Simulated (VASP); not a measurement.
A run of VASP 6.6.1:

INCAR

```
SYSTEM = ScIr3
PREC = Accurate
ENCUT = 520
EDIFF = 1E-6
ISMEAR = 0
SIGMA = 0.05
LREAL = .FALSE.
LASPH = .TRUE.
NELM = 60
ALGO = Normal
ISIF = 2
LWAVE = .FALSE.
LCHARG = .TRUE.
LDIPOL = .TRUE.
IDIPOL = 3
DIPOL = 0.5 0.5 0.500
GGA = PE
LELF = .TRUE.
LVHAR = .TRUE.
LVACPOTAV = .TRUE.
```

File KPOINTS:

```
Automatic mesh
0
G
  7 7 1
  0 0 0
```

File POSCAR:

```
ScIr3
1.0
    3.9276704000      0.0000000000      0.0000000000
    0.0000000000      3.9276704000      0.0000000000
    0.0000000000      0.0000000000     24.8191760000
Ir Sc
9 3
Direct
    0.5000000000      0.0000000000      0.3021856971
    0.0000000000      0.5000000000      0.3021856971
    0.5000000000      0.5000000000      0.3813114182
    0.5000000000      0.0000000000      0.4604371394
    0.0000000000      0.5000000000      0.4604371394
    0.5000000000      0.5000000000      0.5395628606
    0.5000000000      0.0000000000      0.6186885818
    0.0000000000      0.5000000000      0.6186885818
    0.5000000000      0.5000000000      0.6978143029
    0.0000000000      0.0000000000      0.3813114182
    0.0000000000      0.0000000000      0.5395628606
    0.0000000000      0.0000000000      0.6978143029
```

Potentials or basis: VASP PAW PBE potentials, release 64 (Ir, Sc_sv).

Run with:

```console
$ cat potpaw_PBE.64/Ir/POTCAR potpaw_PBE.64/Sc_sv/POTCAR > POTCAR
$ mpirun -np 1 vasp_std > vasp.out
```

Hardware: 1 thread of Intel(R) Xeon(R) 6975P-C (Granite Rapids) (shared host).

Task: Estimate the wall time of this run.

Result: Wall time 13 min on 1 thread of Intel(R) Xeon(R) 6975P-C (Granite Rapids), on a shared host, peak memory 0.52 GiB. Counts: scf iterations 37, k points 10.
